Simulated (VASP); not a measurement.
## LuSe: single point with PBEsol

The system is LuSe.

```
CELL_PARAMETERS angstrom
0.00000 2.78800 2.78800
2.78800 0.00000 2.78800
2.78800 2.78800 0.00000
ATOMIC_POSITIONS crystal
Lu 0.00000 0.00000 0.00000
Se 0.50000 0.50000 0.50000
```

```
Program             : VASP 6.6.1
Task                : single point
Functional          : PBEsol
Potentials or basis : VASP PAW PBE potentials, release 64 (Lu, Se)
Cutoff              : 520 eV
k mesh              : 3 × 3 × 3
Occupations         : fermi-dirac, width 0.1 eV
Spin                : no spin polarisation
```

```json
{
 "Pressure": "0.4 GPa"
}
```

Levels at points of the mesh, in eV from the Fermi level:
```csv
k point,band 12,band 13,band 14,band 15,band 16,band 17,band 18,band 19
"(0.00, 0.00, 0.00)",-6.22,-3.08,-3.08,-3.08,-0.42,-0.42,-0.42,0.08
```

It took 16 s on 1 thread of AMD EPYC 7R13, on a shared host, peak memory 0.14 GiB.

Caveat: the k points lie up to 0.65 Å⁻¹ apart; the PAW data sets were made with another functional, which shifts forces and pressure a little; spin-orbit coupling is left out, which moves the levels of the heavy elements.
